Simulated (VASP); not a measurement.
# Li2Pt (P6/mmm) in VASP: single point with PBEsol

Aim: the single point of Li2Pt with PBEsol.

Program: VASP 6.6.1. These are calculated values, not measurements. Logs are shortened: lines on timing, memory, paths and dates and some standing lists are left out, and cuts for length are marked.

### 1 The cell of the first run

Symmetry: P6/mmm, No. 191, hexagonal system. Conventional cell: a = 4.167 Å, b = 4.167 Å, c = 2.633 Å, α = 90.00°, β = 90.00°, γ = 120.00°. Li (site symmetry -6m2) has 5 Li at 2.41 to 2.63 Å and 6 Pt at 2.74 Å within 3.2 Å. Within 3.5 Å of Pt (site symmetry 6/mmm) lie 2 Pt at 2.63 Å and 12 Li at 2.74 Å.

### 2 Single point, PBEsol

The input, POSCAR:

```
Li2Pt
1.0
    4.1672951679      0.0000000000      0.0000000000
   -2.0836475839      3.6089834804      0.0000000000
    0.0000000000      0.0000000000      2.6332221788
Li Pt
2 1
Direct
    0.3333333333      0.6666666667      0.5000000000
    0.6666666667      0.3333333333      0.5000000000
    0.0000000000      0.0000000000      0.0000000000
```

The input, INCAR.step1:

```
SYSTEM = Li2Pt
ALGO     = Normal         ! electronic algorithm
EDIFF    = 1E-6           ! SCF threshold, eV
ENCUT    = 520            ! plane-wave cutoff, eV
GGA      = PS             ! functional
ISIF     = 2              ! what is computed and relaxed
ISMEAR   = 0              ! smearing method
LASPH    = .TRUE.         ! aspherical terms in the spheres
LCHARG   = .TRUE.         ! write CHGCAR
LMAXMIX  = 4              ! l up to which the mixer works
LREAL    = .FALSE.        ! projectors in reciprocal space
LWAVE    = .FALSE.        ! write WAVECAR
NBANDS   = 15             ! bands
NELM     = 100            ! most SCF steps
PREC     = Accurate       ! precision mode
SIGMA    = 0.1            ! smearing width, eV
```

The input, KPOINTS.step1:

```
k-points
0
G
  12 12 16
  0 0 0
```

The input, INCAR.step2:

```
SYSTEM = Li2Pt
ALGO     = Normal         ! electronic algorithm
EDIFF    = 1E-6           ! SCF threshold, eV
ENCUT    = 520            ! plane-wave cutoff, eV
GGA      = PS             ! functional
ICHARG   = 11             ! starting density
ISIF     = 2              ! what is computed and relaxed
ISMEAR   = -5             ! smearing method
LASPH    = .TRUE.         ! aspherical terms in the spheres
LCHARG   = .FALSE.        ! write CHGCAR
LMAXMIX  = 4              ! l up to which the mixer works
LORBIT   = 11             ! projections on sites
LREAL    = .FALSE.        ! projectors in reciprocal space
LWAVE    = .FALSE.        ! write WAVECAR
NBANDS   = 15             ! bands
NEDOS    = 1001           ! points of the DOS
NELM     = 100            ! most SCF steps
PREC     = Accurate       ! precision mode
SIGMA    = 0.1            ! smearing width, eV
```

The input, KPOINTS.step2:

```
k-points
0
G
  18 18 24
  0 0 0
```

Potentials or basis: VASP PAW PBE potentials, release 64 (Li_sv, Pt).

On the command line:

```sh
> cat potpaw_PBE.64/Li_sv/POTCAR potpaw_PBE.64/Pt/POTCAR > POTCAR
> cp INCAR.step1 INCAR
> cp KPOINTS.step1 KPOINTS
> mpirun -np 1 vasp_std > vasp.out
> cp INCAR.step2 INCAR
> cp KPOINTS.step2 KPOINTS
> mpirun -np 1 vasp_std > vasp.out
```

OUTCAR:

```text
SYSTEM = Li2Pt
   EDIFF = 1E-6
   ENCUT = 520
   GGA = PS
   ICHARG = 11
   ISIF = 2
   ISMEAR = -5
   LASPH = .TRUE.
   LORBIT = 11
   LREAL = .FALSE.
   NELM = 100
   PREC = Accurate

 ion  position               nearest neighbor table
   1  0.333  0.667  0.500-   2 2.41   2 2.41   2 2.41   3 2.74   3 2.74   3 2.74   3 2.74   3 2.74
                             3 2.74
   2  0.667  0.333  0.500-   1 2.41   1 2.41   1 2.41   3 2.74   3 2.74   3 2.74   3 2.74   3 2.74
                             3 2.74
   3  0.000  0.000  0.000-   1 2.74   2 2.74   1 2.74   2 2.74   1 2.74   1 2.74   2 2.74   2 2.74
                             2 2.74   2 2.74   1 2.74   1 2.74

  LATTYP: Found a hexagonal cell.
 ALAT       =     4.1672951679
 C/A-ratio  =     0.6318780102

  Lattice vectors:

 A1 = (   4.1672951679,   0.0000000000,   0.0000000000)
 A2 = (  -2.0836475839,   3.6089834804,   0.0000000000)
 A3 = (   0.0000000000,   0.0000000000,   2.6332221788)

Analysis of symmetry for initial positions (statically):
=====================================================================
 Subroutine PRICEL returns:
 Original cell was already a primitive cell.

 Routine SETGRP: Setting up the symmetry group for a
 hexagonal supercell.

 Subroutine GETGRP returns: Found 24 space group operations
 (whereof 24 operations were pure point group operations)
 out of a pool of 24 trial point group operations.

The static configuration has the point symmetry D_6h.

Analysis of symmetry for dynamics (positions and initial velocities):
=====================================================================
 Subroutine PRICEL returns:
 Original cell was already a primitive cell.

 Routine SETGRP: Setting up the symmetry group for a
 hexagonal supercell.

 Subroutine GETGRP returns: Found 24 space group operations
 (whereof 24 operations were pure point group operations)
 out of a pool of 24 trial point group operations.

The dynamic configuration has the point symmetry D_6h.

 Subroutine INISYM returns: Found 24 space group operations
 (whereof 24 operations are pure point group operations),
 and found     1 'primitive' translations

----------------------------------------------------------------------------------------

                                     Primitive cell

  volume of cell :      39.6029

  direct lattice vectors                    reciprocal lattice vectors
     4.167295168  0.000000000  0.000000000     0.239963804  0.138543167  0.000000000
    -2.083647584  3.608983480  0.000000000     0.000000000  0.277086333  0.000000000
     0.000000000  0.000000000  2.633222179     0.000000000  0.000000000  0.379762865

  length of vectors
     4.167295168  4.167295168  2.633222179     0.277086333  0.277086333  0.379762865

  position of ions in fractional coordinates (direct lattice)
     0.333333333  0.666666667  0.500000000
     0.666666667  0.333333333  0.500000000
     0.000000000  0.000000000  0.000000000

  ion indices of the primitive-cell ions
   primitive index   ion index
                 1           1
                 2           2
                 3           3

----------------------------------------------------------------------------------------

 KPOINTS: k-points

Automatic generation of k-mesh.
 Grid dimensions read from file:
 generate k-points for:   18   18   24

 Generating k-lattice:

  Cartesian coordinates                     Fractional coordinates (reciprocal lattice)
     0.013331322  0.007696843  0.000000000     0.055555556 -0.000000000  0.000000000
     0.000000000  0.015393685  0.000000000     0.000000000  0.055555556  0.000000000
     0.000000000  0.000000000  0.015823453     0.000000000  0.000000000  0.041666667

  Length of vectors
     0.015393685  0.015393685  0.015823453

  Shift w.r.t. Gamma in fractional coordinates (k-lattice)
     0.000000000  0.000000000  0.000000000

 TETIRR: Found   7908 inequivalent tetrahedra from    46656

 Subroutine IBZKPT returns following result:
 ===========================================

 Found    481 irreducible k-points:

 Following reciprocal coordinates:
            Coordinates               Weight
  0.000000  0.000000  0.000000      1.000000
  0.055556  0.000000  0.000000      6.000000
  0.111111  0.000000  0.000000      6.000000
  0.166667  0.000000  0.000000      6.000000
  0.222222 -0.000000  0.000000      6.000000
  0.277778  0.000000  0.000000      6.000000
[... 16 lines left out ...]
  0.333333  0.111111  0.000000     12.000000
  0.388889  0.111111  0.000000     12.000000
 [... further k-points ...]
   k-points           NKPTS =    481   k-points in BZ     NKDIM =    481   number of bands    NBANDS=     15
   number of dos      NEDOS =   1001   number of ions     NIONS =      3
   total plane-waves  NPLWV =  20480
   dimension x,y,z NGX =    32 NGY =   32 NGZ =   20
   dimension x,y,z NGXF=    64 NGYF=   64 NGZF=   40
   ions per type =               2   1
   NGX,Y,Z   is equivalent  to a cutoff of  12.77, 12.77, 12.63 a.u.
   NGXF,Y,Z  is equivalent  to a cutoff of  25.53, 25.53, 25.25 a.u.
 SYSTEM =  Li2Pt
   PREC   = accura    normal or accurate (medium, high low for compatibility)
   ISTART =      0    job   : 0-new  1-cont  2-samecut
   ICHARG =     11    charge: 1-file 2-atom 10-const
   ISPIN  =      1    spin polarized calculation?
   LNONCOLLINEAR =      F non collinear calculations
   LSORBIT =      F    spin-orbit coupling
   LASPH  =      T    aspherical Exc in radial PAW
   ENCUT  =  520.0 eV  38.22 Ry    6.18 a.u.   7.75  7.75  4.90*2*pi/ulx,y,z
   NELM   =    100;   NELMIN=  2; NELMDL=  0     # of ELM steps
   EDIFF  = 0.1E-05   stopping-criterion for ELM
   LREAL  =      F    real-space projection
   EDIFFG = 0.1E-04   stopping-criterion for IOM
   NSW    =      0    number of steps for IOM
   IBRION =     -1    ionic relax: 0-MD 1-quasi-New 2-CG
   NFREE  =      0    steps in history (QN), initial steepest desc. (CG)
   ISIF   =      2    stress and relaxation
   ISYM   =      2    0-nonsym 1-usesym 2-fastsym
   POTIM  = 0.5000    time-step for ionic-motion
   TEBEG  =    0.0;   TEEND  =   0.0 temperature during run
   PSTRESS=    0.0 pullay stress
   NELECT =      16.0000    total number of electrons
   NUPDOWN=      -1.0000    fix difference up-down
   EMIN   =  10.00;   EMAX   =-10.00  energy-range for DOS
   EFERMI =   0.00;   METHOD = LEGACY
   ISMEAR =    -5;   SIGMA  =   0.10  broadening in eV -4-tet -1-fermi 0-gaus
   EFERMI_NEDOS =   21; number of points for ismear=-14 and -15
   IALGO  =     38    algorithm
   IMIX   =      4    mixing-type and parameters
     AMIX     =   0.40;   BMIX     =  1.00
     AMIX_MAG =   1.60;   BMIX_MAG =  1.00
  volume/ion in A,a.u.               =      13.20        89.08
  Fermi-wavevector in a.u.,A,eV,Ry     =   1.210243  2.287028 19.928294  1.464688
  Thomas-Fermi vector in A             =   2.345796
   LORBIT       =     11    0 simple, 1 ext, 2 COOP (PROOUT), +10 PAW based schemes
   GGA     = PS    functional components
   LHFCALC =     F    Hartree Fock is set to
   AEXX    =    0.0000 exact exchange contribution
   IVDW    =     0    specifies the selected vdW correction
   LEPSILON=     F    determine dielectric tensor
   LRPA    =     F    only Hartree local field effects (RPA)
 non-spin polarized calculation
 Fermi weights with tetrahedron method with Bloechl corrections
  energy-cutoff  :      520.00
  volume of cell :       39.60
 maximum number of plane-waves:      1095
 NGX is ok and might be reduce to    32

 number of electron      15.9999996 magnetization

 Free energy of the ion-electron system (eV)
  ---------------------------------------------------
  ext. energy  EPLUGINS =         0.00000000
  ---------------------------------------------------
  free energy    TOTEN  =       -12.35056523 eV

  energy without entropy =      -12.35056523  energy(sigma->0) =      -12.35056523

 E-fermi :   5.2534     XC(G=0): -10.3853

 val. band max:        5.2746323785   @ k =   0.3333   0.3333   0.0833
 cond. band min:       5.2328785810   @ k =   0.2778   0.2778   0.0000
 fundamental gap:     -0.0417537976
 Fermi energy:         5.2534491490

 k-point     1 :       0.0000    0.0000    0.0000
  band No.  band energies     occupation
      1     -39.7598      2.00000
      2     -39.6416      2.00000
      3      -1.5357      2.00000
      4       0.7207      2.00000
      5       1.8675      2.00000
      6       1.8675      2.00000
      7       4.6414      2.00000
      8       4.6414      2.00000
      9       9.0705      0.00000
     10       9.0706      0.00000
     11      11.7244      0.00000
     12      11.7244      0.00000
     13      14.4401      0.00000
     14      15.4607      0.00000
     15      17.3077      0.00000

 k-point     2 :       0.0556    0.0000    0.0000
  band No.  band energies     occupation
      1     -39.7589      2.00000
      2     -39.6421      2.00000
      3      -1.5175      2.00000
      4       0.7326      2.00000
      5       1.8672      2.00000
      6       1.8897      2.00000
      7       4.6375      2.00000
      8       4.6406      2.00000
      9       8.7856      0.00000
     10       8.8893      0.00000
     11      11.9155      0.00000
     12      11.9385      0.00000
     13      14.5103      0.00000
     14      15.5837      0.00000
     15      17.3579      0.00000
[... 365 lines left out ...]
      3      -0.9786      2.00000
      4       1.3027      2.00000
      5       2.1792      2.00000
      6       2.8383      2.00000
      7       4.2313      2.00000
      8       4.5321      2.00000
      9       4.6104      2.00000
     10       5.9413      0.00000
     11      13.0938      0.00000
     12      15.8042      0.00000
     13      17.8208      0.00000
     14      19.3907      0.00000
     15      19.6266      0.00000

 k-point    24 :       0.3889    0.1111    0.0000
  band No.  band energies     occupation
      1     -39.7195      2.00000
      2     -39.6806      2.00000
      3      -0.9314      2.00000
      4       1.3607      2.00000
      5       2.4476      2.00000
      6       2.9206      2.00000
      7       3.7539      2.00000
      8       4.5229      2.00000
      9       4.6075      2.00000
     10       5.6824      0.00000
     11      13.1054      0.00000
     12      16.4529      0.00000
     13      17.9734      0.00000
     14      19.4010      0.00000
     15      20.1755      0.00000

 [... further k-points ...]

------------------------ aborting loop because EDIFF is reached ----------------------------------------

  FORCE on cell =-STRESS in cart. coord.  units (eV):
  Direction    XX          YY          ZZ          XY          YZ          ZX
  --------------------------------------------------------------------------------------
  -------------------------------------------------------------------------------------
  Total        0.0888373      0.0888373     -0.0604843      0.0000000     -0.0000000      0.0000000
  in kB        3.5940096      3.5940096     -2.4469569      0.0000000     -0.0000000      0.0000000
  external PRESSURE =       1.5803541 kB  Pullay stress =       0.0000000 kB

 VOLUME and BASIS-vectors are now :
 -----------------------------------------------------------------------------
  energy-cutoff  :      520.00
  volume of cell :       39.60
      direct lattice vectors                 reciprocal lattice vectors
     4.167295168  0.000000000  0.000000000     0.239963804  0.138543167  0.000000000
    -2.083647584  3.608983480  0.000000000     0.000000000  0.277086333  0.000000000
     0.000000000  0.000000000  2.633222179     0.000000000  0.000000000  0.379762865

 POSITION                                       TOTAL-FORCE (eV/Angst)
 -----------------------------------------------------------------------------------
     -0.00000      2.40599      1.31661         0.000000      0.000000      0.000000
      2.08365      1.20299      1.31661        -0.000000      0.000000      0.000000
      0.00000      0.00000      0.00000        -0.000000      0.000000      0.000000
 -----------------------------------------------------------------------------------
    total drift:                                0.000000     -0.000000      0.000000

  FREE ENERGIE OF THE ION-ELECTRON SYSTEM (eV)
  ---------------------------------------------------
  free  energy   TOTEN  =       -12.3505652307 eV

  energy  without entropy=      -12.3505652307  energy(sigma->0) =      -12.35056523

 total charge

# of ion       s       p       d       tot
------------------------------------------
    1        2.038   0.077   0.000   2.115
    2        2.038   0.077   0.000   2.115
    3        0.781   0.376   8.164   9.321
--------------------------------------------------
tot          4.857   0.530   8.164  13.551
```

Wall time 2 min (1 thread of Intel Xeon Platinum 8488C (Sapphire Rapids), shared host); peak memory 0.38 GiB.

Results:

* Valence electrons inside the program's atomic spheres: Li 2.12; Pt 9.32

Caveat: the cutoff is under 1.25 times the usual one of these potentials, so pressure, stress and relaxed cells hold a basis-set (Pulay) error; the PAW data sets were made with another functional, which shifts forces and pressure a little; spin-orbit coupling is left out, which moves the levels of the heavy elements; tetrahedron occupations give inexact forces and stress in metals.
